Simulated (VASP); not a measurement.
# A VASP study of NaB3 (SCAN + D3): structure first, properties next, part 2 of 4

What structure does NaB3 take at this level, and what are its properties? The cell is invented: other elements were put on sites of a known structure type. It may not be a known or stable phase. Left out of this account: 1 further run (phonons: its modes failed a check).

VASP 6.6.1, plane waves and PAW; the level of theory is named at each step.

Still holding for the runs below: The k-mesh is coarse for a metal.

So far. Step 2 (Rough relaxation of the start cell): It ends with forces that vanish by symmetry and a pressure of 0.12 GPa. The relaxed cell has a = 3.280 Å (conventional setting).

## (3) Relaxing cell and atoms (SCAN + D3)

Level of this step: SCAN with D3; plane waves and PAW (Na_pv, B); invented cell (VASP).

Properties are meant for the cell that this level of theory prefers, so cell and atoms are relaxed first (ISIF = 3) until forces and stress are small; EDIFFG sets the threshold.

INCAR reads:

```
SYSTEM = NaB3
PREC = Accurate
ENCUT = 420
EDIFF = 1E-06
NELM = 100
ISMEAR = -1
SIGMA = 0.05
LREAL = .FALSE.
ALGO = Normal
METAGGA = SCAN
IVDW = 11
LASPH = .TRUE.
NBANDS = 14
LORBIT = 11
LWAVE = .FALSE.
LCHARG = .FALSE.
KPAR = 2
IBRION = 2
NSW = 60
ISIF = 3
EDIFFG = -0.01
```

POSCAR reads:

```
NaB3
1.0
    3.2798854100      0.0000000000      0.0000000000
    0.0000000000      3.2798854100      0.0000000000
    0.0000000000      0.0000000000      3.2798854100
Na B
1 3
Direct
    0.0000000000      0.0000000000      0.0000000000
    0.0000000000      0.5000000000      0.5000000000
    0.5000000000      0.0000000000      0.5000000000
    0.5000000000      0.5000000000      0.0000000000
```

KPOINTS reads:

```
Automatic mesh
0
Gamma
7 7 7
0 0 0
```

PAW data sets: Na_pv and B (PBE family, release 64).

The relaxed cell was symmetrised before this step.

On the command line:

```sh
> mpirun -np 2 vasp_std
```

What it wrote:

```text
[banner, memory and clock lines left out]
running    2 mpi-ranks, on    1 nodes
 distrk:  each k-point on    1 cores,    2 groups
 distr:  one band on    1 cores,    1 groups

 POSCAR found type information on POSCAR NaB
 POSCAR found :  2 types and       4 ions
 [... a notice as in an earlier step ...]

 LDA part: xc-table for (None), standard interpolation
 POSCAR, INCAR and KPOINTS ok, starting setup
 FFT: planning ... GRIDC
 FFT: planning ... GRID_SOFT
 FFT: planning ... GRID
 WAVECAR not read
 entering main loop
       N       E                     dE             d eps       ncg     rms          rms(c)
DAV:   1     0.604082430574E+02    0.60408E+02   -0.72185E+03   560   0.111E+03
DAV:   2    -0.179706049961E+02   -0.78379E+02   -0.71794E+02   644   0.270E+02
DAV:   3    -0.210098333540E+02   -0.30392E+01   -0.29684E+01   716   0.488E+01
DAV:   4    -0.210505386809E+02   -0.40705E-01   -0.40575E-01   632   0.543E+00
DAV:   5    -0.210510748024E+02   -0.53612E-03   -0.53600E-03   732   0.611E-01    0.212E+00
DAV:   6    -0.190655889109E+02    0.19855E+01   -0.29974E-01   560   0.679E+00    0.137E+00
DAV:   7    -0.191036792040E+02   -0.38090E-01   -0.11687E-01   596   0.441E+00    0.218E-01
DAV:   8    -0.191044986517E+02   -0.81945E-03   -0.48708E-03   734   0.955E-01    0.131E-01
DAV:   9    -0.191040833376E+02    0.41531E-03   -0.22194E-03   662   0.979E-01    0.301E-02
DAV:  10    -0.191041241424E+02   -0.40805E-04   -0.14718E-04   626   0.147E-01    0.130E-02
DAV:  11    -0.191041346837E+02   -0.10541E-04   -0.45691E-05   728   0.149E-01    0.416E-03
DAV:  12    -0.191041309780E+02    0.37057E-05   -0.30908E-06   592   0.286E-02    0.127E-03
DAV:  13    -0.191041277953E+02    0.31826E-05   -0.54126E-07   376   0.161E-02    0.413E-04
DAV:  14    -0.191041291855E+02   -0.13902E-05   -0.10564E-07   328   0.651E-03    0.110E-04
DAV:  15    -0.191041288122E+02    0.37338E-06   -0.18344E-08   328   0.217E-03
   1 F= -.19309699E+02 E0= -.19307252E+02  d E =-.193097E+02
 curvature:   0.00 expect dE= 0.000E+00 dE for cont linesearch  0.000E+00
 trial: gam= 0.00000 g(F)=  0.000E+00 g(S)=  0.134E-02 ort = 0.000E+00 (trialstep = 0.100E+01)
 search vector abs. value=  0.134E-02
 bond charge predicted
       N       E                     dE             d eps       ncg     rms          rms(c)
DAV:   1    -0.191044639564E+02   -0.33477E-03   -0.63324E-02   662   0.491E+00    0.295E-01
DAV:   2    -0.191035558798E+02    0.90808E-03   -0.16081E-03   698   0.918E-01    0.158E-01
DAV:   3    -0.191029150161E+02    0.64086E-03   -0.70338E-04   710   0.648E-01    0.135E-02
DAV:   4    -0.191028982958E+02    0.16720E-04   -0.51856E-05   698   0.134E-01    0.375E-03
DAV:   5    -0.191028905273E+02    0.77685E-05   -0.34151E-06   608   0.280E-02    0.171E-03
DAV:   6    -0.191028813011E+02    0.92262E-05   -0.24762E-07   316   0.809E-03    0.337E-04
DAV:   7    -0.191028790741E+02    0.22270E-05   -0.62040E-08   298   0.323E-03    0.694E-05
DAV:   8    -0.191028786890E+02    0.38505E-06   -0.18686E-08   286   0.207E-03
   2 F= -.19309883E+02 E0= -.19307534E+02  d E =-.183945E-03
[...]
3 F= -.19310022E+02 E0= -.19307632E+02  d E =-.322439E-03
 curvature:   0.01 expect dE= 0.122E-05 dE for cont linesearch  0.122E-05
 ZBRENT: interpolating
 opt :   0.7704  next Energy=   -19.309931 (dE=-0.231E-03)
 bond charge predicted
       N       E                     dE             d eps       ncg     rms          rms(c)
DAV:   1    -0.191034795846E+02    0.21838E-03   -0.38178E-03   662   0.121E+00    0.722E-02
DAV:   2    -0.191033968648E+02    0.82720E-04   -0.96811E-05   686   0.225E-01    0.387E-02
DAV:   3    -0.191033343851E+02    0.62480E-04   -0.42549E-05   704   0.159E-01    0.330E-03
DAV:   4    -0.191033333547E+02    0.10304E-05   -0.30557E-06   554   0.326E-02    0.953E-04
DAV:   5    -0.191033314358E+02    0.19189E-05   -0.16889E-07   280   0.728E-03    0.379E-04
DAV:   6    -0.191033297241E+02    0.17117E-05   -0.64436E-08   280   0.421E-03    0.134E-04
DAV:   7    -0.191033292608E+02    0.46336E-06   -0.18834E-08   280   0.196E-03
   4 F= -.19310004E+02 E0= -.19307636E+02  d E =-.304162E-03
 curvature:  -0.33 expect dE=-0.147E-08 dE for cont linesearch -0.147E-08
 trial: gam= 0.00000 g(F)=  0.302E-67 g(S)=  0.447E-08 ort =-0.245E-05 (trialstep = 0.954E+00)
 search vector abs. value=  0.457E-08
 reached required accuracy - stopping structural energy minimisation
```

Elapsed: 47 s, on 2 MPI ranks of Intel Xeon Platinum 8488C (Sapphire Rapids), shared host; peak memory 0.27 GiB.

Parts of OUTCAR (step 3):

```text
  LATTYP: Found a simple cubic cell.
 ALAT       =     3.2798854100

 Subroutine GETGRP returns: Found 48 space group operations
 (whereof 48 operations were pure point group operations)

The static configuration has the point symmetry O_h .

 Found     20 irreducible k-points:

   k-points           NKPTS =     20   k-points in BZ     NKDIM =     20   number of bands    NBANDS=     14

   dimension x,y,z NGX =    24 NGY =   24 NGZ =   24
   dimension x,y,z NGXF=    48 NGYF=   48 NGZF=   48

   ENCUT  =  420.0 eV  30.87 Ry    5.56 a.u.   5.48  5.48  5.48*2*pi/ulx,y,z

   NELECT =      16.0000    total number of electrons

 Edisp (eV)   -0.20632

 E-fermi :   5.3705

 k-point     1 :       0.0000    0.0000    0.0000
  band No.  band energies     occupation
    ...
      5       2.8567      2.00000
      6       2.8567      2.00000
      7       2.8567      2.00000
      8       4.7958      1.99998
      9       4.7958      1.99998
     10      10.9593      0.00000
     11      10.9593      0.00000
     12      10.9593      0.00000
     13      13.3934      0.00000
     14      15.3444      0.00000

 k-point     2 :       0.1429    0.0000    0.0000
  band No.  band energies     occupation
    ...
      4      -7.5103      2.00000
      5       1.0192      2.00000
      6       3.0544      2.00000
      7       3.0544      2.00000
      8       4.9828      1.99914
      9       6.4783      0.00000
     10      10.3719      0.00000
     11      10.3948      0.00000
     12      10.3948      0.00000
     13      13.9207      0.00000
    ...

 Edisp (eV)   -0.20667

  Total       0.00035     0.00035     0.00035     0.00000     0.00000    -0.00000
  in kB       0.01605     0.01605     0.01605     0.00000     0.00000    -0.00000
  external pressure =        0.02 kB  Pullay stress =        0.00 kB

  energy-cutoff  :      420.00
  volume of cell :       35.09
      direct lattice vectors                 reciprocal lattice vectors
     3.274017763 -0.000000000  0.000000000     0.305435117 -0.000000000 -0.000000000
     0.000000000  3.274017763 -0.000000000     0.000000000  0.305435117  0.000000000
     0.000000000 -0.000000000  3.274017763    -0.000000000  0.000000000  0.305435117

 POSITION                                       TOTAL-FORCE (eV/Angst)
 -----------------------------------------------------------------------------------
      0.00000      0.00000      0.00000        -0.000000     -0.000000      0.000000
      0.00000      1.63701      1.63701         0.000000      0.000000      0.000000
      1.63701     -0.00000      1.63701        -0.000000      0.000000      0.000000
      1.63701      1.63701      0.00000         0.000000      0.000000      0.000000
 -----------------------------------------------------------------------------------
    total drift:                                0.000000      0.000000     -0.000000

  FREE ENERGIE OF THE ION-ELECTRON SYSTEM (eV)
  ---------------------------------------------------
  free  energy   TOTEN  =       -19.3100035937 eV

  energy  without entropy=      -19.3052680922  energy(sigma->0) =      -19.30763584

 total charge
# of ion       s       p       d       tot
------------------------------------------
    1        0.164   6.148   0.000   6.312
    2        0.703   0.844   0.000   1.547
    3        0.703   0.844   0.000   1.547
    4        0.703   0.844   0.000   1.547
--------------------------------------------------
tot          2.273   8.681   0.000  10.953

[... 1 part as in an earlier step ...]

[... 7 further parts left out ...]
```

The run keeps the 48 symmetry operations of its start, so it cannot find a distortion of lower symmetry.

Relaxation path:

| step | energy less that of the first step (eV) | largest force (eV/Å) | pressure (GPa) | volume (Å³) |
| --- | --- | --- | --- | --- |
| 1 | 0.0000 | 0.0000 | -0.87 | 35.28 |
| 2 | -0.0002 | 0.0000 | 0.27 | 35.04 |
| 3 | -0.0003 | 0.0000 | -0.29 | 35.15 |
| 4 | -0.0003 | 0.0000 | 0.00 | 35.09 |

| conventional cell, symmetrised | before | after | change |
| --- | --- | --- | --- |
| a (Å) | 3.280 | 3.274 | -0.2 % |
| b (Å) | 3.280 | 3.274 | -0.2 % |
| c (Å) | 3.280 | 3.274 | -0.2 % |
| volume (Å³/atom) | 8.82 | 8.77 | -0.5 % |

Final coordinates:

```cif
data_structure
_symmetry_space_group_name_H-M 'P 1'
_symmetry_Int_Tables_number 1
_cell_length_a 3.2740
_cell_length_b 3.2740
_cell_length_c 3.2740
_cell_angle_alpha 90.000
_cell_angle_beta 90.000
_cell_angle_gamma 90.000
_cell_volume 35.09
loop_
_atom_site_label
_atom_site_type_symbol
_atom_site_fract_x
_atom_site_fract_y
_atom_site_fract_z
_atom_site_occupancy
Na1 Na 0.00000 0.00000 0.00000 1
B2 B 0.00000 0.50000 0.50000 1
B3 B 0.50000 0.00000 0.50000 1
B4 B 0.50000 0.50000 0.00000 1
```

Numbers from this step:

- irreducible k-points: 20
- symmetry operations: 48
- free energy (TOTEN): -19.31 eV
- energy at zero smearing: -19.31 eV
- Fermi energy: 5.370 eV
- pressure: 0.001605 GPa

It ends with forces that vanish by symmetry and a pressure of 0.00 GPa.

## (4) Density, ELF and potential (SCAN + D3)

The relaxed cell gets a fresh self-consistent run, on a basis set for its own volume, to fix the density and to check the remaining stress.

INCAR, as its differences from that of step 3:

```diff
@@ -15,7 +15,5 @@
 LWAVE = .FALSE.
-LCHARG = .FALSE.
-KPAR = 2
-IBRION = 2
-NSW = 60
-ISIF = 3
-EDIFFG = -0.01
+LCHARG = .TRUE.
+ISIF = 2
+LELF = .TRUE.
+LVHAR = .TRUE.
```

POSCAR reads:

```
NaB3
1.0
    3.2740177630      0.0000000000      0.0000000000
    0.0000000000      3.2740177630      0.0000000000
    0.0000000000      0.0000000000      3.2740177630
Na B
1 3
Direct
    0.0000000000      0.0000000000      0.0000000000
    0.0000000000      0.5000000000      0.5000000000
    0.5000000000      0.0000000000      0.5000000000
    0.5000000000      0.5000000000      0.0000000000
```

KPOINTS is that of step 3.

On the command line:

```sh
> mpirun -np 2 vasp_std
```

What it wrote:

```text
[banner, memory and clock lines left out]
running    2 mpi-ranks, on    1 nodes
 distrk:  each k-point on    2 cores,    1 groups
 distr:  one band on    1 cores,    2 groups

 POSCAR found type information on POSCAR NaB
 POSCAR found :  2 types and       4 ions
 [... a notice as in an earlier step ...]

 LDA part: xc-table for (None), standard interpolation
 POSCAR, INCAR and KPOINTS ok, starting setup
 FFT: planning ... GRIDC
 FFT: planning ... GRID_SOFT
 FFT: planning ... GRID
 WAVECAR not read
 entering main loop
       N       E                     dE             d eps       ncg     rms          rms(c)
DAV:   1     0.567594125508E+02    0.56759E+02   -0.73489E+03   600   0.110E+03
DAV:   2    -0.180257475537E+02   -0.74785E+02   -0.69373E+02   674   0.281E+02
DAV:   3    -0.209955928720E+02   -0.29698E+01   -0.28548E+01   698   0.478E+01
DAV:   4    -0.210488971719E+02   -0.53304E-01   -0.52267E-01   620   0.550E+00
DAV:   5    -0.210497897870E+02   -0.89262E-03   -0.88795E-03   724   0.631E-01    0.214E+00
DAV:   6    -0.190646678159E+02    0.19851E+01   -0.29834E-01   560   0.679E+00    0.138E+00
DAV:   7    -0.191027693527E+02   -0.38102E-01   -0.11873E-01   620   0.444E+00    0.221E-01
DAV:   8    -0.191035512648E+02   -0.78191E-03   -0.49474E-03   698   0.968E-01    0.131E-01
DAV:   9    -0.191031035615E+02    0.44770E-03   -0.22291E-03   680   0.983E-01    0.303E-02
DAV:  10    -0.191031350694E+02   -0.31508E-04   -0.14839E-04   638   0.147E-01    0.137E-02
DAV:  11    -0.191031423803E+02   -0.73109E-05   -0.49840E-05   704   0.156E-01    0.421E-03
DAV:  12    -0.191031375707E+02    0.48096E-05   -0.30524E-06   660   0.278E-02    0.148E-03
DAV:  13    -0.191031331466E+02    0.44241E-05   -0.70873E-07   382   0.190E-02    0.460E-04
DAV:  14    -0.191031349435E+02   -0.17969E-05   -0.12466E-07   352   0.722E-03    0.125E-04
DAV:  15    -0.191031344166E+02    0.52693E-06   -0.19383E-08   322   0.216E-03
   1 F= -.19309809E+02 E0= -.19307441E+02  d E =-.473550E-02
```

It took 20 s on 2 MPI ranks; peak memory 0.24 GiB; 26 s of CPU time.

OUTCAR, selected parts (step 4):

```text
  LATTYP: Found a simple cubic cell.
 ALAT       =     3.2740177630

The static configuration has the point symmetry O_h .

 Found     20 irreducible k-points:

   ENCUT  =  420.0 eV  30.87 Ry    5.56 a.u.   5.47  5.47  5.47*2*pi/ulx,y,z

   NELECT =      16.0000    total number of electrons

 E-fermi :   5.3705

 k-point     1 :       0.0000    0.0000    0.0000
  band No.  band energies     occupation
    ...
      5       2.8567      2.00000
      6       2.8567      2.00000
      7       2.8567      2.00000
      8       4.7961      1.99998
      9       4.7961      1.99998
     10      10.9593      0.00000
     11      10.9593      0.00000
     12      10.9593      0.00000
     13      13.3935      0.00000
     14      15.3444      0.00000

 k-point     3 :       0.2857    0.0000    0.0000
  band No.  band energies     occupation
    ...
      3     -18.2016      2.00000
      4      -6.7268      2.00000
      5      -1.3466      2.00000
      6       3.6064      2.00000
      7       3.6064      2.00000
      8       5.5386      0.06701
      9       8.3557      0.00000
     10       9.0151      0.00000
     11       9.0151      0.00000
     12       9.0699      0.00000
    ...

 Edisp (eV)   -0.20667

  Total       0.00035     0.00035     0.00035    -0.00000    -0.00000     0.00000
  in kB       0.01605     0.01605     0.01605    -0.00000    -0.00000     0.00000
  external pressure =        0.02 kB  Pullay stress =        0.00 kB

  energy-cutoff  :      420.00
  volume of cell :       35.09
      direct lattice vectors                 reciprocal lattice vectors
     3.274017763  0.000000000  0.000000000     0.305435117  0.000000000  0.000000000
     0.000000000  3.274017763  0.000000000     0.000000000  0.305435117  0.000000000
     0.000000000  0.000000000  3.274017763     0.000000000  0.000000000  0.305435117

 POSITION                                       TOTAL-FORCE (eV/Angst)
 -----------------------------------------------------------------------------------
      0.00000      0.00000      0.00000         0.000000      0.000000      0.000000
      0.00000      1.63701      1.63701         0.000000      0.000000      0.000000
      1.63701      0.00000      1.63701         0.000000      0.000000      0.000000
      1.63701      1.63701      0.00000         0.000000      0.000000      0.000000
 -----------------------------------------------------------------------------------
    total drift:                                0.000000      0.000000     -0.000000

  FREE ENERGIE OF THE ION-ELECTRON SYSTEM (eV)
  ---------------------------------------------------
  free  energy   TOTEN  =       -19.3098087495 eV

  energy  without entropy=      -19.3050732494  energy(sigma->0) =      -19.30744100

 total charge
# of ion       s       p       d       tot
------------------------------------------
    1        0.164   6.148   0.000   6.312
    2        0.703   0.844   0.000   1.547
    3        0.703   0.844   0.000   1.547
    4        0.703   0.844   0.000   1.547
--------------------------------------------------
tot          2.273   8.681   0.000  10.954

[... 8 parts as in an earlier step ...]

[... 2 further parts left out ...]
```

This step gave:

* SCF cycles: 15

Valence electrons inside each PAW sphere by angular momentum. Sphere charges, by row:

| atom | s (e) | p (e) | d (e) | tot (e) |
| --- | --- | --- | --- | --- |
| Na1 | 0.164 | 6.148 | 0 | 6.312 |
| B2 | 0.703 | 0.844 | 0 | 1.547 |
| B3 | 0.703 | 0.844 | 0 | 1.547 |
| B4 | 0.703 | 0.844 | 0 | 1.547 |

Valence density in the ac plane at fractional y = 0.000, with atoms of Na and B within 0.2 Å of it. It is the smooth field of the valence electrons, not physical close to the nuclei.

Ten steps, logarithmic in the rise over the least value, from '0' (0 e/Å³) to '9' (12 e/Å³):
```
99862000000002689
88641000110001468
66420011111100246
32100112222110012
00001122332211000
00011233333321100
00012233333322100
00112333113332110
00112333113332110
00012233333322100
00011233333321100
00001122332211000
32100112222110012
66420011111100246
88641000110001468
99862000000002689
99863000000003689
```
Columns run along a (3.3 Å), rows up along c (3.3 Å). Atoms in or near the plane, at fractional coordinates: Na at (0.00, 0.00), B at (0.50, 0.50).

Electrostatic potential energy in the ac plane at fractional y = 0.000, with atoms of Na and B within 0.2 Å of it. With pseudopotentials it is smooth inside the atoms' cores, unlike the true potential.

Ten even steps from '0' (-31 eV) to '9' (2 eV):
```
11346899999986431
23457999999997543
44568999999998654
66789888888889876
88998875445788998
99998740000478999
99998500330058999
99998403993048999
99998403993048999
99998500330058999
99998740000478999
88998875445788998
66789888888889876
44568999999998654
23457999999997543
11346899999986431
11246899999986421
```
Columns run along a (3.3 Å; values clipped at the 3rd and 97th percentile), rows up along c (3.3 Å). Atoms in or near the plane, at fractional coordinates: Na at (0.00, 0.00), B at (0.50, 0.50).

ELF in the ac plane at fractional y = 0.000, with atoms of Na and B within 0.2 Å of it. It is the smooth field of the valence electrons, not physical close to the nuclei.

Ten even steps from '0' (0.00) to '9' (0.70):
```
00242012332102420
12431024554201342
44310147887410134
22101479999741012
00014799999974100
01247998778997421
22479984224899742
23589972002799853
23589972002799853
22479984224899742
01247998778997421
00014799999974100
22101479999741012
44310147887410134
12431024554201342
00242012332102420
00142002222002410
```
Columns run along a (3.3 Å), rows up along c (3.3 Å). Atoms in or near the plane, at fractional coordinates: Na at (0.00, 0.00), B at (0.50, 0.50).

In this run the pressure is 0.00 GPa, small enough to go on.

[end of part 2 of 4]

[Lines on the potential files, build, host, timing and source positions are cut from VASP's logs without a mark.]

[Logs are printed without paths, hosts, clocks, repeated set-up lines and the standing remarks that a program may print on its own settings, such as how far it seeks lower states.]

[Hosts, paths, dates, database ids (printed as entryN), source tags and the programs' standing remarks are cut or masked in the printed files.]

[A measured line is paired with the nearest computed mode of its activity, which favours agreement.]

[In band tables of VASP the shares of atoms and orbitals are scaled to a sum of 1 inside the atoms' spheres.]
